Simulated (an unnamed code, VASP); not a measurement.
# AlP: VASP beside the unnamed code, part 2 of 2

One calculation is typed for both programs; each brings its own data sets. How far apart do they land? The cell is taken from a series of runs on this material, whose earlier steps may have relaxed, scaled, displaced or heated it; both programs get it as it stands.

VASP 6.6.1 and the unnamed code.

So far: Starting point; the unnamed code: dielectric response, PBE.

## Step 3: VASP: dielectric response, PBE

Level of this step: PBE; plane waves and PAW (Al, P) (VASP).

The same cell, functional and mesh now go to VASP, with its own data sets.

Lines of VASP's logs that name or quote its potential files are left out.

Input file INCAR:

```
SYSTEM = AlP
PREC = Accurate
ENCUT = 400
EDIFF = 1E-08
NELM = 120
ISMEAR = 0
SIGMA = 0.01
LREAL = .FALSE.
ALGO = Normal
GGA = PE
NBANDS = 10
LORBIT = 11
LWAVE = .FALSE.
LCHARG = .FALSE.
ISIF = 2
LEPSILON = .TRUE.
LASPH = .TRUE.
GGA_COMPAT = .FALSE.
```

Input file POSCAR:

```
AlP
1.0
    0.0000000000      2.7255000000      2.7255000000
    2.7255000000      0.0000000000      2.7255000000
    2.7255000000      2.7255000000      0.0000000000
Al P
1 1
Direct
    0.0000000000      0.0000000000      0.0000000000
    0.2500000000      0.2500000000      0.2500000000
```

Input file KPOINTS:

```
Automatic mesh
0
Gamma
8 8 8
0 0 0
```

PAW data sets: Al and P (PBE family, release 64).

On the command line:

```console
mpirun -np 1 vasp_std
```

Numbers of over 12 decimals in the logs are rounded to 6 here.

Log:

```text
[banner, memory and clock lines left out]
running    1 mpi-ranks, on    1 nodes
 distrk:  each k-point on    1 cores,    1 groups
 distr:  one band on    1 cores,    1 groups

 POSCAR found type information on POSCAR AlP
 POSCAR found :  2 types and       2 ions
 LDA part: xc-table for (Slater+PW92), standard interpolation
 POSCAR, INCAR and KPOINTS ok, starting setup
 FFT: planning ... GRIDC
 FFT: planning ... GRID_SOFT
 FFT: planning ... GRID
 WAVECAR not read
 entering main loop
       N       E                     dE             d eps       ncg     rms          rms(c)
DAV:   1     0.906016573224E+01    0.90602E+01   -0.26741E+03   612   0.481E+02
DAV:   2    -0.100590775052E+02   -0.19119E+02   -0.18280E+02   798   0.841E+01
DAV:   3    -0.107141931849E+02   -0.65512E+00   -0.65426E+00   736   0.156E+01
DAV:   4    -0.107184008208E+02   -0.42076E-02   -0.42073E-02   730   0.152E+00
DAV:   5    -0.107184652234E+02   -0.64403E-04   -0.64402E-04   732   0.174E-01    0.454E+00
DAV:   6    -0.104097155364E+02    0.30875E+00   -0.64395E-01   626   0.320E+00    0.290E+00
DAV:   7    -0.103658662434E+02    0.43849E-01   -0.22620E-01   736   0.207E+00    0.146E+00
DAV:   8    -0.103662411708E+02   -0.37493E-03   -0.15305E-02   666   0.653E-01    0.225E-01
DAV:   9    -0.103661818763E+02    0.59294E-04   -0.67459E-04   648   0.155E-01    0.911E-02
DAV:  10    -0.103663407242E+02   -0.15885E-03   -0.24257E-04   638   0.897E-02    0.118E-02
DAV:  11    -0.103663428800E+02   -0.21559E-05   -0.27962E-05   764   0.243E-02    0.109E-02
DAV:  12    -0.103663434529E+02   -0.57283E-06   -0.14603E-06   642   0.764E-03    0.418E-03
DAV:  13    -0.103663437907E+02   -0.33786E-06   -0.54621E-07   648   0.366E-03    0.205E-03
DAV:  14    -0.103663437349E+02    0.55830E-07   -0.23847E-08   666   0.830E-04    0.108E-03
DAV:  15    -0.103663437178E+02    0.17074E-07   -0.33185E-09   330   0.309E-04    0.305E-04
DAV:  16    -0.103663437135E+02    0.43271E-08   -0.59124E-10   302   0.143E-04
   1 F= -.10366344E+02 E0= -.10366344E+02  d E =-.405102E-17
 Linear response reoptimize wavefunctions to high precision
DAV:   1    -0.103663437135E+02    0.23249E-10   -0.79861E-11   364   0.574E-05
 Linear response G [H, r] |phi>, progress :
  Direction:   1
       N       E                     dE             d eps       ncg     rms
RMM:   1    -0.446813197449E+02   -0.44681E+02   -0.34618E+01  1478   0.441E+01
RMM:   2    -0.325192655137E+02    0.12162E+02   -0.41911E+00   961   0.122E+01
RMM:   3    -0.325052497660E+02    0.14016E-01   -0.97115E-02   965   0.206E+00
RMM:   4    -0.325059114004E+02   -0.66163E-03   -0.10203E-03  1006   0.329E-01
RMM:   5    -0.325060242788E+02   -0.11288E-03    0.14896E-04  1002   0.600E-02
RMM:   6    -0.325060459120E+02   -0.21633E-04    0.26152E-05  1033   0.128E-02
RMM:   7    -0.325060484875E+02   -0.25755E-05    0.36434E-06  1030   0.282E-03
RMM:   8    -0.325060490355E+02   -0.54801E-06   -0.40056E-06  1076   0.716E-04
RMM:   9    -0.325060492937E+02   -0.25827E-06    0.10427E-06   928   0.196E-04
RMM:  10    -0.325060492797E+02    0.14024E-07    0.13302E-06   695   0.747E-05
RMM:  11    -0.325060492796E+02    0.94893E-10   -0.28064E-07   548   0.497E-05
RMM:  12    -0.325060492797E+02   -0.41290E-10   -0.48078E-07   475   0.475E-05
RMM:  13    -0.325060492806E+02   -0.97572E-09   -0.32155E-07   408   0.476E-05
RMM:  14    -0.325060492801E+02    0.56021E-09   -0.52011E-07   378   0.470E-05
 Linear response G [H, r] |phi>, progress :
  Direction:   2
       N       E                     dE             d eps       ncg     rms
RMM:   1    -0.435829584650E+02   -0.43583E+02   -0.54594E+01  1451   0.426E+01
RMM:   2    -0.333823398199E+02    0.10201E+02   -0.32275E+00   961   0.112E+01
RMM:   3    -0.333903518535E+02   -0.80120E-02   -0.70597E-02   964   0.184E+00
RMM:   4    -0.333912989689E+02   -0.94712E-03   -0.75338E-04  1009   0.301E-01
RMM:   5    -0.333914041498E+02   -0.10518E-03    0.15590E-04  1008   0.555E-02
RMM:   6    -0.333914251692E+02   -0.21019E-04    0.25970E-05  1040   0.118E-02
RMM:   7    -0.333914276677E+02   -0.24985E-05    0.32441E-06  1032   0.260E-03
RMM:   8    -0.333914281563E+02   -0.48861E-06   -0.83836E-06  1077   0.646E-04
RMM:   9    -0.333914282001E+02   -0.43811E-07    0.16002E-05   918   0.176E-04
RMM:  10    -0.333914282595E+02   -0.59421E-07    0.11073E-06   662   0.675E-05
RMM:  11    -0.333914282592E+02    0.33435E-09   -0.15339E-06   532   0.467E-05
RMM:  12    -0.333914282595E+02   -0.23923E-09   -0.37105E-06   469   0.450E-05
RMM:  13    -0.333914282598E+02   -0.32362E-09    0.21603E-07   397   0.449E-05
RMM:  14    -0.333914282598E+02   -0.14069E-10    0.34819E-06   373   0.447E-05
 Linear response G [H, r] |phi>, progress :
  Direction:   3
       N       E                     dE             d eps       ncg     rms
RMM:   1    -0.243809717641E+02   -0.24381E+02    0.14058E+02  1392   0.419E+01
RMM:   2    -0.208035344101E+02    0.35774E+01   -0.37422E+00   937   0.109E+01
RMM:   3    -0.207670657328E+02    0.36469E-01   -0.12166E-01   946   0.200E+00
RMM:   4    -0.207661314410E+02    0.93429E-03   -0.24428E-03   994   0.329E-01
RMM:   5    -0.207661564919E+02   -0.25051E-04   -0.10842E-04   997   0.621E-02
RMM:   6    -0.207661580198E+02   -0.15279E-05   -0.62116E-06  1026   0.140E-02
[...]
RMM:   1    -0.106438126289E+01   -0.10644E+01   -0.44535E+00  1318   0.358E+00
RMM:   2    -0.109936594584E+01   -0.34985E-01   -0.15919E-02   953   0.714E-01
RMM:   3    -0.109955681874E+01   -0.19087E-03   -0.26530E-04   957   0.815E-02
RMM:   4    -0.109955901291E+01   -0.21942E-05   -0.46485E-06   984   0.128E-02
RMM:   5    -0.109955906523E+01   -0.52319E-07   -0.11185E-07   986   0.201E-03
RMM:   6    -0.109955906729E+01   -0.20581E-08   -0.34761E-09   981   0.403E-04
 change of polarisation eV/A/(eV/A) component  1 :     2.199     1.196     0.219
 dielectric tensor                  component  1 :    10.828     5.345     0.979
 Linear response to external field (no local field effect), progress :
  Direction:   2
       N       E                     dE             d eps       ncg     rms          rms(c)
RMM:   1    -0.107537921764E+01   -0.10754E+01   -0.44538E+00  1316   0.359E+00
RMM:   2    -0.111413523029E+01   -0.38756E-01   -0.16083E-02   963   0.714E-01
RMM:   3    -0.111431240767E+01   -0.17718E-03   -0.25890E-04   947   0.814E-02
RMM:   4    -0.111431443877E+01   -0.20311E-05   -0.45088E-06   982   0.126E-02
RMM:   5    -0.111431449185E+01   -0.53077E-07   -0.10479E-07   986   0.199E-03
RMM:   6    -0.111431449407E+01   -0.22183E-08   -0.17479E-09   976   0.400E-04
 change of polarisation eV/A/(eV/A) component  2 :     1.196     2.229    -0.246
 dielectric tensor                  component  2 :     5.346    10.959    -1.101
 Linear response to external field (no local field effect), progress :
  Direction:   3
       N       E                     dE             d eps       ncg     rms          rms(c)
RMM:   1    -0.440557722827E+00   -0.44056E+00   -0.15859E+00  1303   0.267E+00
RMM:   2    -0.454562692079E+00   -0.14005E-01   -0.63917E-03   946   0.509E-01
RMM:   3    -0.454631760520E+00   -0.69068E-04   -0.10312E-04   942   0.614E-02
RMM:   4    -0.454632570700E+00   -0.81018E-06   -0.19248E-06   979   0.943E-03
RMM:   5    -0.454632592028E+00   -0.21328E-07   -0.53509E-08   980   0.157E-03
RMM:   6    -0.454632592724E+00   -0.69524E-09   -0.20185E-09   964   0.313E-04
 change of polarisation eV/A/(eV/A) component  3 :     0.218    -0.246     0.909
 dielectric tensor                  component  3 :     0.976    -1.101     5.063
 Linear response to external field, progress :
  Direction:   1
       N       E                     dE             d eps       ncg     rms          rms(c)
RMM:   1    -0.860865985605E+00   -0.86087E+00   -0.35053E+00  4316   0.328E+00
RMM:   2    -0.889351866841E+00   -0.28486E-01   -0.12878E-02  3103   0.645E-01    0.144E+00
RMM:   3    -0.840881860394E+00    0.48470E-01   -0.42400E-02  3063   0.930E-01    0.763E-01
RMM:   4    -0.869923326068E+00   -0.29041E-01   -0.28033E-02  3127   0.798E-01    0.229E-01
RMM:   5    -0.894910144311E+00   -0.24987E-01   -0.13056E-03  3090   0.234E-01    0.593E-02
RMM:   6    -0.895053808492E+00   -0.14366E-03   -0.39731E-05  3232   0.340E-02    0.396E-02
RMM:   7    -0.896268663826E+00   -0.12149E-02   -0.27168E-05  3098   0.318E-02    0.599E-03
RMM:   8    -0.896300073186E+00   -0.31409E-04   -0.88419E-07  3333   0.412E-03    0.827E-04
RMM:   9    -0.896349868769E+00   -0.49796E-04   -0.21728E-07  3161   0.243E-03    0.112E-03
RMM:  10    -0.896344835691E+00    0.50331E-05    0.26478E-08  3393   0.462E-04    0.360E-04
RMM:  11    -0.896342845287E+00    0.19904E-05    0.13258E-07  3145   0.199E-04    0.530E-05
RMM:  12    -0.896344324947E+00   -0.14797E-05   -0.38279E-08  2400   0.476E-05    0.540E-06
 change of polarisation eV/A/(eV/A) component  1 :     1.634     0.503     0.284
 dielectric tensor                  component  1 :     8.304     2.248     1.271
 Linear response to external field, progress :
  Direction:   2
       N       E                     dE             d eps       ncg     rms          rms(c)
RMM:   1    -0.860872470794E+00   -0.86087E+00   -0.35054E+00  4315   0.328E+00
RMM:   2    -0.889351808815E+00   -0.28479E-01   -0.12877E-02  3102   0.645E-01    0.144E+00
RMM:   3    -0.840882075397E+00    0.48470E-01   -0.42384E-02  3063   0.930E-01    0.763E-01
RMM:   4    -0.869922571327E+00   -0.29040E-01   -0.28014E-02  3127   0.797E-01    0.229E-01
RMM:   5    -0.894908375171E+00   -0.24986E-01   -0.13053E-03  3087   0.234E-01    0.593E-02
RMM:   6    -0.895053713531E+00   -0.14534E-03   -0.39685E-05  3231   0.340E-02    0.396E-02
RMM:   7    -0.896269031021E+00   -0.12153E-02   -0.27186E-05  3093   0.318E-02    0.598E-03
RMM:   8    -0.896300295579E+00   -0.31265E-04   -0.88569E-07  3332   0.412E-03    0.826E-04
RMM:   9    -0.896349988167E+00   -0.49693E-04   -0.21464E-07  3160   0.243E-03    0.112E-03
RMM:  10    -0.896344975945E+00    0.50122E-05    0.60065E-08  3383   0.462E-04    0.359E-04
RMM:  11    -0.896342994130E+00    0.19818E-05    0.18452E-07  3156   0.199E-04    0.531E-05
RMM:  12    -0.896344474702E+00   -0.14806E-05    0.23745E-08  2378   0.476E-05    0.539E-06
 change of polarisation eV/A/(eV/A) component  2 :     0.478     1.634     0.272
 dielectric tensor                  component  2 :     2.135     8.304     1.214
 Linear response to external field, progress :
  Direction:   3
       N       E                     dE             d eps       ncg     rms          rms(c)
RMM:   1    -0.860871810685E+00   -0.86087E+00   -0.35054E+00  4316   0.328E+00
RMM:   2    -0.889351812525E+00   -0.28480E-01   -0.12877E-02  3102   0.645E-01    0.144E+00
RMM:   3    -0.840882160352E+00    0.48470E-01   -0.42384E-02  3065   0.930E-01    0.763E-01
RMM:   4    -0.869922596401E+00   -0.29040E-01   -0.28014E-02  3127   0.797E-01    0.229E-01
RMM:   5    -0.894908376069E+00   -0.24986E-01   -0.13053E-03  3085   0.234E-01    0.593E-02
RMM:   6    -0.895053718493E+00   -0.14534E-03   -0.39686E-05  3233   0.340E-02    0.396E-02
RMM:   7    -0.896269032405E+00   -0.12153E-02   -0.27186E-05  3094   0.318E-02    0.598E-03
RMM:   8    -0.896300298792E+00   -0.31266E-04   -0.88604E-07  3334   0.412E-03    0.826E-04
RMM:   9    -0.896349990798E+00   -0.49692E-04   -0.21527E-07  3160   0.243E-03    0.112E-03
RMM:  10    -0.896344979384E+00    0.50114E-05    0.55685E-08  3398   0.462E-04    0.359E-04
RMM:  11    -0.896342996565E+00    0.19828E-05    0.18933E-07  3146   0.199E-04    0.531E-05
RMM:  12    -0.896344477619E+00   -0.14811E-05    0.17438E-07  2362   0.476E-05    0.539E-06
 change of polarisation eV/A/(eV/A) component  3 :     0.380     0.407     1.634
 dielectric tensor                  component  3 :     1.698     1.821     8.304
 Born effective charges drift removed
```

Parts of OUTCAR (step 3):

```text
ion  position               nearest neighbor table
   1  0.000  0.000  0.000-   2 2.36   2 2.36   2 2.36   2 2.36
   2  0.250  0.250  0.250-   1 2.36   1 2.36   1 2.36   1 2.36

  LATTYP: Found a face centered cubic cell.
 ALAT       =     5.4510000000

 Subroutine GETGRP returns: Found 24 space group operations
 (whereof 24 operations were pure point group operations)

The static configuration has the point symmetry T_d .

 Found     29 irreducible k-points:

   k-points           NKPTS =     29   k-points in BZ     NKDIM =     29   number of bands    NBANDS=     10

   dimension x,y,z NGX =    28 NGY =   28 NGZ =   28
   dimension x,y,z NGXF=    56 NGYF=   56 NGZF=   56

   ENCUT  =  400.0 eV  29.40 Ry    5.42 a.u.   6.29  6.29  6.29*2*pi/ulx,y,z

   NELECT =       8.0000    total number of electrons

 k-points in reciprocal lattice and weights: Automatic mesh
   0.00000000  0.00000000  0.00000000       0.002
   0.12500000  0.00000000  0.00000000       0.016
   0.25000000  0.00000000  0.00000000       0.016
   0.37500000  0.00000000  0.00000000       0.016
   0.50000000  0.00000000  0.00000000       0.008
   0.12500000  0.12500000  0.00000000       0.012
   0.25000000  0.12500000  0.00000000       0.047
   0.37500000  0.12500000  0.00000000       0.047
   0.50000000  0.12500000  0.00000000       0.047
[...]
-0.37500000  0.50000000  0.12500000       0.023
  -0.25000000  0.50000000  0.25000000       0.012

 average (electrostatic) potential at core
       1 -74.9883       2 -82.5149

  Total        0.6674822      0.6674822      0.6674822      0.0000000     -0.0000000      0.0000000
  in kB       26.4108087     26.4108087     26.4108087      0.0000000     -0.0000000      0.0000000
  external PRESSURE =      26.4108087 kB  Pullay stress =       0.0000000 kB

  energy-cutoff  :      400.00
  volume of cell :       40.49
      direct lattice vectors                 reciprocal lattice vectors
     0.000000000  2.725500000  2.725500000    -0.183452578  0.183452578  0.183452578
     2.725500000  0.000000000  2.725500000     0.183452578 -0.183452578  0.183452578
     2.725500000  2.725500000  0.000000000     0.183452578  0.183452578 -0.183452578

 POSITION                                       TOTAL-FORCE (eV/Angst)
 -----------------------------------------------------------------------------------
      0.00000      0.00000      0.00000         0.000000      0.000000      0.000000
      1.36275      1.36275      1.36275        -0.000000     -0.000000     -0.000000
 -----------------------------------------------------------------------------------
    total drift:                                0.000000      0.000000      0.000000

 MACROSCOPIC STATIC DIELECTRIC TENSOR (including local field effects in DFT)
 ------------------------------------------------------
           8.304260     0.000000     0.000000
           0.000000     8.304260     0.000000
           0.000000     0.000000     8.304260
 ------------------------------------------------------

 PIEZOELECTRIC TENSOR (including local field effects)  for field in x, y, z        (C/m^2)
          XX          YY          ZZ          XY          YZ          ZX
  --------------------------------------------------------------------------------
  x     0.00000    -0.00000    -0.00000     0.00000    -0.68216    -0.00000
  y     0.00000    -0.00000     0.00000    -0.00000     0.00000    -0.68216
  z    -0.00000    -0.00000     0.00000    -0.68216     0.00000    -0.00000

 BORN EFFECTIVE CHARGES (including local field effects) (in |e|, cummulative output)
 ---------------------------------------------------------------------------------
 ion    1
    1     2.24146    -0.00000     0.00000
    2    -0.00000     2.24146    -0.00000
    3     0.00000    -0.00000     2.24146
 ion    2
    1    -2.24146     0.00000    -0.00000
    2     0.00000    -2.24146     0.00000
    3    -0.00000     0.00000    -2.24146
```

The gap is read on the k-mesh alone, so it is an upper bound where the band edges lie off the mesh. Energies printed during the response cycles are not total energies of the cell.

## Step 4: Differences

Known differences besides the potentials themselves: fixed occupations in the unnamed code, narrow Gaussian smearing in VASP; VASP's response is taken on the typed mesh, the unnamed code refines its own for the field response alone; the cutoff is 420 eV in the unnamed code and 400 eV in VASP. Total energies have different zeros and are not compared.

Both answers:

```tsv
quantity	unnamed code	VASP	difference
ε∞ xx	8.07	8.30	-2.78 %
ε∞ yy	8.07	8.30	-2.78 %
ε∞ zz	8.07	8.30	-2.78 %
```

## Step 5: Summary of results

| Item | Value |
| --- | --- |
| difference in ε∞ xx (dielectric response, PBE) | -2.8 % |

**Reading.** The difference in ε∞ xx is -2.8 % (dielectric response, PBE), within the 5 % picked in this series as the mark of a large difference. How closely two codes agree says nothing of how well the functional describes the real material.

[Lines on the potential files, build, host, timing and source positions are cut from VASP's logs without a mark.]

[Logs are printed without paths, hosts, clocks, repeated set-up lines and the standing remarks that a program may print on its own settings, such as how far it seeks lower states.]

[Hosts, paths, dates, database ids (printed as entryN), source tags and the programs' standing remarks are cut or masked in the printed files.]

[VASP runs that did not converge can be left out without a line of their own.]
